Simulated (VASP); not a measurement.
# TiHg (P4/mmm) in VASP: further runs

TiHg is run at these levels: PBEsol; tasks: single point.

Everything below comes from runs of VASP 6.6.1. Logs are shortened: lines on timing, memory, paths and dates and some standing lists are left out, and cuts for length are marked.

### Step 1. The cell of the first run

It takes space group P4/mmm (No. 123, tetragonal). The conventional cell has a = 2.963 Å, b = 2.963 Å, c = 4.061 Å, α = 90.00°, β = 90.00°, γ = 90.00°. Within 3.8 Å of Ti (site symmetry 4/mmm) lie 8 Hg at 2.92 Å and 4 Ti at 2.96 Å. Within 3.8 Å of Hg (site symmetry 4/mmm) lie 8 Ti at 2.92 Å and 4 Hg at 2.96 Å.

### Step 2. Single point, PBEsol

The input, INCAR:

```
ALGO = Normal
EDIFF = 1E-7
ENCUT = 520
GGA = PS
ISIF = 2
ISMEAR = -1
LASPH = True
LCHARG = False
LREAL = False
LWAVE = False
NBANDS = 19
NELM = 100
PREC = Accurate
SIGMA = 0.05
```

The input, KPOINTS:

```
k-points
0
Gamma
  14 14 10
```

The input, POSCAR:

```
TiHg
1.0
    2.9632399655      0.0000000000      0.0000000000
    0.0000000000      2.9632399655      0.0000000000
    0.0000000000      0.0000000000      4.0613447625
Ti Hg
1 1
Direct
    0.5000000000      0.5000000000      0.5000000000
    0.0000000000      0.0000000000      0.0000000000
```

Potentials or basis: VASP PAW PBE potentials, release 64 (Ti_sv, Hg).

Started as:

```console
> cat potpaw_PBE.64/Ti_sv/POTCAR potpaw_PBE.64/Hg/POTCAR > POTCAR
> mpirun -np 1 vasp_std > vasp.out
```

OUTCAR:

```text
EDIFF = 1E-7
   ENCUT = 520
   GGA = PS
   ISIF = 2
   ISMEAR = -1
   LASPH = True
   LREAL = False
   NELM = 100
   PREC = Accurate

 ion  position               nearest neighbor table
   1  0.500  0.500  0.500-   2 2.92   2 2.92   2 2.92   2 2.92   2 2.92   2 2.92   2 2.92   2 2.92

   2  0.000  0.000  0.000-   1 2.92   1 2.92   1 2.92   1 2.92   1 2.92   1 2.92   1 2.92   1 2.92

  LATTYP: Found a simple tetragonal cell.
 ALAT       =     2.9632399655
 C/A-ratio  =     1.3705757245

  Lattice vectors:

 A1 = (   2.9632399655,   0.0000000000,   0.0000000000)
 A2 = (   0.0000000000,   2.9632399655,   0.0000000000)
 A3 = (   0.0000000000,   0.0000000000,   4.0613447625)

Analysis of symmetry for initial positions (statically):
=====================================================================
 Subroutine PRICEL returns:
 Original cell was already a primitive cell.

 Routine SETGRP: Setting up the symmetry group for a
 simple tetragonal supercell.

 Subroutine GETGRP returns: Found 16 space group operations
 (whereof 16 operations were pure point group operations)
 out of a pool of 16 trial point group operations.

The static configuration has the point symmetry D_4h.

Analysis of symmetry for dynamics (positions and initial velocities):
=====================================================================
 Subroutine PRICEL returns:
 Original cell was already a primitive cell.

 Routine SETGRP: Setting up the symmetry group for a
 simple tetragonal supercell.

 Subroutine GETGRP returns: Found 16 space group operations
 (whereof 16 operations were pure point group operations)
 out of a pool of 16 trial point group operations.

The dynamic configuration has the point symmetry D_4h.

 Subroutine INISYM returns: Found 16 space group operations
 (whereof 16 operations are pure point group operations),
 and found     1 'primitive' translations

----------------------------------------------------------------------------------------

                                     Primitive cell

  volume of cell :      35.6618

  direct lattice vectors                    reciprocal lattice vectors
     2.963239966  0.000000000  0.000000000     0.337468451  0.000000000  0.000000000
     0.000000000  2.963239966  0.000000000     0.000000000  0.337468451  0.000000000
     0.000000000  0.000000000  4.061344763     0.000000000  0.000000000  0.246223864

  length of vectors
     2.963239966  2.963239966  4.061344763     0.337468451  0.337468451  0.246223864

  position of ions in fractional coordinates (direct lattice)
     0.500000000  0.500000000  0.500000000
     0.000000000  0.000000000  0.000000000

  ion indices of the primitive-cell ions
   primitive index   ion index
                 1           1
                 2           2

----------------------------------------------------------------------------------------

 KPOINTS: k-points

Automatic generation of k-mesh.
 Grid dimensions read from file:
 generate k-points for:   14   14   10

 Generating k-lattice:

  Cartesian coordinates                     Fractional coordinates (reciprocal lattice)
     0.024104889  0.000000000  0.000000000     0.071428571  0.000000000  0.000000000
     0.000000000  0.024104889  0.000000000     0.000000000  0.071428571  0.000000000
     0.000000000  0.000000000  0.024622386     0.000000000  0.000000000  0.100000000

  Length of vectors
     0.024104889  0.024104889  0.024622386

  Shift w.r.t. Gamma in fractional coordinates (k-lattice)
     0.000000000  0.000000000  0.000000000

 Subroutine IBZKPT returns following result:
 ===========================================

 Found    216 irreducible k-points:

 Following reciprocal coordinates:
            Coordinates               Weight
  0.000000  0.000000  0.000000      1.000000
  0.071429  0.000000  0.000000      4.000000
  0.142857  0.000000  0.000000      4.000000
  0.214286  0.000000  0.000000      4.000000
  0.285714  0.000000  0.000000      4.000000
  0.357143  0.000000  0.000000      4.000000
[... 16 lines left out ...]
  0.285714  0.214286  0.000000      8.000000
  0.357143  0.214286  0.000000      8.000000
 [... further k-points ...]
   k-points           NKPTS =    216   k-points in BZ     NKDIM =    216   number of bands    NBANDS=     19
   number of dos      NEDOS =    301   number of ions     NIONS =      2
   total plane-waves  NPLWV =  17280
   dimension x,y,z NGX =    24 NGY =   24 NGZ =   30
   dimension x,y,z NGXF=    48 NGYF=   48 NGZF=   60
   ions per type =               1   1
   NGX,Y,Z   is equivalent  to a cutoff of  13.46, 13.46, 12.28 a.u.
   NGXF,Y,Z  is equivalent  to a cutoff of  26.93, 26.93, 24.56 a.u.
 SYSTEM =  unknown system
   PREC   = accura    normal or accurate (medium, high low for compatibility)
   ISTART =      0    job   : 0-new  1-cont  2-samecut
   ICHARG =      2    charge: 1-file 2-atom 10-const
   ISPIN  =      1    spin polarized calculation?
   LNONCOLLINEAR =      F non collinear calculations
   LSORBIT =      F    spin-orbit coupling
   LASPH  =      T    aspherical Exc in radial PAW
   ENCUT  =  520.0 eV  38.22 Ry    6.18 a.u.   5.51  5.51  7.55*2*pi/ulx,y,z
   NELM   =    100;   NELMIN=  2; NELMDL= -5     # of ELM steps
   EDIFF  = 0.1E-06   stopping-criterion for ELM
   LREAL  =      F    real-space projection
   EDIFFG = 0.1E-05   stopping-criterion for IOM
   NSW    =      0    number of steps for IOM
   IBRION =     -1    ionic relax: 0-MD 1-quasi-New 2-CG
   NFREE  =      0    steps in history (QN), initial steepest desc. (CG)
   ISIF   =      2    stress and relaxation
   ISYM   =      2    0-nonsym 1-usesym 2-fastsym
   POTIM  = 0.5000    time-step for ionic-motion
   TEBEG  =    0.0;   TEEND  =   0.0 temperature during run
   PSTRESS=    0.0 pullay stress
   NELECT =      24.0000    total number of electrons
   NUPDOWN=      -1.0000    fix difference up-down
   EMIN   =  10.00;   EMAX   =-10.00  energy-range for DOS
   EFERMI =   0.00;   METHOD = LEGACY
   ISMEAR =    -1;   SIGMA  =   0.05  broadening in eV -4-tet -1-fermi 0-gaus
   EFERMI_NEDOS =   21; number of points for ismear=-14 and -15
   IALGO  =     38    algorithm
   IMIX   =      4    mixing-type and parameters
     AMIX     =   0.40;   BMIX     =  1.00
     AMIX_MAG =   1.60;   BMIX_MAG =  1.00
  volume/ion in A,a.u.               =      17.83       120.33
  Fermi-wavevector in a.u.,A,eV,Ry     =   1.434644  2.711084 28.003549  2.058203
  Thomas-Fermi vector in A             =   2.554030
   LORBIT       =      0    0 simple, 1 ext, 2 COOP (PROOUT), +10 PAW based schemes
   GGA     = PS    functional components
   LHFCALC =     F    Hartree Fock is set to
   AEXX    =    0.0000 exact exchange contribution
   IVDW    =     0    specifies the selected vdW correction
   LEPSILON=     F    determine dielectric tensor
   LRPA    =     F    only Hartree local field effects (RPA)
 non-spin polarized calculation
  energy-cutoff  :      520.00
  volume of cell :       35.66
 maximum number of plane-waves:       983
 NGX is ok and might be reduce to    24
   NGX = 11   NGY = 11   NGZ = 15

 number of electron      23.9999992 magnetization

 Free energy of the ion-electron system (eV)
  ---------------------------------------------------
  ext. energy  EPLUGINS =         0.00000000
  ---------------------------------------------------
  free energy    TOTEN  =        -9.17039757 eV

  energy without entropy =       -9.14933790  energy(sigma->0) =       -9.15986773

 E-fermi :   6.5424     XC(G=0): -12.0815

 val. band max:        6.5402166605   @ k =   0.2857   0.1429   0.2000
 cond. band min:       6.5559379509   @ k =   0.2143   0.0000   0.0000
 fundamental gap:      0.0157212904
 Fermi energy:         6.5424411899

 k-point     1 :       0.0000    0.0000    0.0000
  band No.  band energies     occupation
      1     -50.2510      2.00000
      2     -26.7640      2.00000
      3     -26.3752      2.00000
      4     -26.3752      2.00000
      5      -3.0933      2.00000
      6      -2.2012      2.00000
[... 11 lines left out ...]
     18      15.5659      0.00000
     19      15.5659      0.00000

 k-point     2 :       0.0714    0.0000    0.0000
  band No.  band energies     occupation
      1     -50.2494      2.00000
      2     -26.7624      2.00000
      3     -26.3908      2.00000
      4     -26.3739      2.00000
      5      -2.9840      2.00000
      6      -2.1497      2.00000
[... 11 lines left out ...]
     18      15.0938      0.00000
     19      15.7761      0.00000

 k-point     3 :       0.1429    0.0000    0.0000
  band No.  band energies     occupation
      1     -50.2447      2.00000
      2     -26.7582      2.00000
      3     -26.4344      2.00000
      4     -26.3703      2.00000
      5      -2.6962      2.00000
      6      -1.9660      2.00000
[... 11 lines left out ...]
     18      14.5470      0.00000
     19      16.3715      0.00000

 k-point     4 :       0.2143    0.0000    0.0000
  band No.  band energies     occupation
      1     -50.2380      2.00000
      2     -26.7521      2.00000
      3     -26.4969      2.00000
      4     -26.3651      2.00000
      5      -2.3831      2.00000
      6      -1.5307      2.00000
[... 11 lines left out ...]
     18      14.3421      0.00000
     19      17.2750      0.00000

 k-point     5 :       0.2857    0.0000    0.0000
  band No.  band energies     occupation
      1     -50.2306      2.00000
      2     -26.7452      2.00000
      3     -26.5657      2.00000
      4     -26.3593      2.00000
      5      -2.1727      2.00000
      6      -1.2021      2.00000
[... 11 lines left out ...]
     18      14.2509      0.00000
     19      18.4076      0.00000
[... 334 lines left out ...]
      2     -26.7266      2.00000
      3     -26.6762      2.00000
      4     -26.4048      2.00000
      5      -1.4953      2.00000
      6      -1.4688      2.00000
[... 11 lines left out ...]
     18      15.6492      0.00000
     19      16.5714      0.00000

 k-point    22 :       0.2143    0.2143    0.0000
  band No.  band energies     occupation
      1     -50.2252      2.00000
      2     -26.7394      2.00000
      3     -26.4887      2.00000
      4     -26.4793      2.00000
      5      -1.4470      2.00000
      6      -1.3362      2.00000
[... 11 lines left out ...]
     18      12.6600      0.00000
     19      15.1122      0.00000

 k-point    23 :       0.2857    0.2143    0.0000
  band No.  band energies     occupation
      1     -50.2179      2.00000
      2     -26.7321      2.00000
      3     -26.5516      2.00000
      4     -26.4763      2.00000
      5      -1.3738      2.00000
      6      -1.1351      2.00000
[... 11 lines left out ...]
     18      13.1334      0.00000
     19      15.2891      0.00000

 k-point    24 :       0.3571    0.2143    0.0000
  band No.  band energies     occupation
      1     -50.2112      2.00000
      2     -26.7256      2.00000
      3     -26.6115      2.00000
      4     -26.4699      2.00000
      5      -1.3912      2.00000
      6      -1.3153      2.00000
[... 11 lines left out ...]
     18      13.7908      0.00000
     19      15.7154      0.00000

 [... further k-points ...]

------------------------ aborting loop because EDIFF is reached ----------------------------------------

  FORCE on cell =-STRESS in cart. coord.  units (eV):
  Direction    XX          YY          ZZ          XY          YZ          ZX
  --------------------------------------------------------------------------------------
  -------------------------------------------------------------------------------------
  Total        0.1339956      0.1339956      0.0989842      0.0000000      0.0000000      0.0000000
  in kB        6.0200148      6.0200148      4.4470602      0.0000000      0.0000000      0.0000000
  external PRESSURE =       5.4956966 kB  Pullay stress =       0.0000000 kB

 VOLUME and BASIS-vectors are now :
 -----------------------------------------------------------------------------
  energy-cutoff  :      520.00
  volume of cell :       35.66
      direct lattice vectors                 reciprocal lattice vectors
     2.963239966  0.000000000  0.000000000     0.337468451  0.000000000  0.000000000
     0.000000000  2.963239966  0.000000000     0.000000000  0.337468451  0.000000000
     0.000000000  0.000000000  4.061344763     0.000000000  0.000000000  0.246223864

 POSITION                                       TOTAL-FORCE (eV/Angst)
 -----------------------------------------------------------------------------------
      1.48162      1.48162      2.03067         0.000000      0.000000      0.000000
      0.00000      0.00000      0.00000         0.000000      0.000000      0.000000
 -----------------------------------------------------------------------------------
    total drift:                                0.000000      0.000000     -0.000000

  FREE ENERGIE OF THE ION-ELECTRON SYSTEM (eV)
  ---------------------------------------------------
  free  energy   TOTEN  =        -9.1703975659 eV

  energy  without entropy=       -9.1493379034  energy(sigma->0) =       -9.15986773
```

Run time: 41 s. Hardware: 1 thread of Intel Xeon 6975P-C (Granite Rapids), shared host; peak memory 0.27 GiB.

What came out:

| Quantity | Value |
| --- | --- |
| Free energy | -9.1704 eV |
| Pressure | 0.5 GPa |
| Band gap on the k mesh | zero (bands 12 and 13 overlap by 1.19 eV) |

Caveat: the PAW data sets were made with another functional, which shifts forces and pressure a little; spin-orbit coupling is left out, which moves the levels of the heavy elements.

### Step 3. Single point, PBEsol

The input, INCAR:

```
SYSTEM = TiHg
PREC = Accurate
ENCUT = 520
EDIFF = 1E-7
ISMEAR = -1
SIGMA = 0.05
LREAL = .False.
LASPH = .True.
NELM = 60
ALGO = Normal
ISIF = 2
LWAVE = .False.
LCHARG = .True.
GGA = PS
LELF = .True.
LVHAR = .True.
NBANDS = 19
```

The input, KPOINTS:

```
Automatic mesh
0
Gamma
  14 14 10
  0 0 0
```

POSCAR is that of step 2.

Potentials or basis: VASP PAW PBE potentials, release 64 (Ti_sv, Hg).

Started as:

```console
> cat potpaw_PBE.64/Ti_sv/POTCAR potpaw_PBE.64/Hg/POTCAR > POTCAR
> mpirun -np 1 vasp_std > vasp.out
```

Wall time 46 s (1 thread of Intel Xeon 6975P-C (Granite Rapids), shared host); peak memory 0.26 GiB.

The run converged. Its results:

```yaml
Free_energy: -9.1704 eV
Pressure: 0.5 GPa
Band_gap_on_the_k_mesh: zero (bands 12 and 13 overlap by 1.19 eV)
```

Stress tensor (GPa, compression positive):
```
0.60 0.00 0.00
0.00 0.60 0.00
0.00 0.00 0.44
```

Levels at points of the mesh, in eV from the Fermi level:
```tsv
k point	band 10	band 11	band 12	band 13	band 14	band 15
(0.00, 0.00, 0.00)	-6.51	-0.50	-0.37	1.00	2.05	2.05
(0.50, 0.00, 0.00)	-3.87	-3.38	-1.17	-0.45	1.26	1.85
(0.50, 0.50, 0.00)	-2.05	0.35	0.35	1.22	1.22	1.50
(0.00, 0.00, 0.50)	-6.50	-4.81	-0.77	0.66	1.31	1.31
(0.50, 0.00, 0.50)	-3.56	-1.85	-0.78	-0.29	1.71	2.02
(0.50, 0.50, 0.50)	-2.16	-1.74	-1.74	1.50	1.63	3.39
```

Caveat: the PAW data sets were made with another functional, which shifts forces and pressure a little; spin-orbit coupling is left out, which moves the levels of the heavy elements.
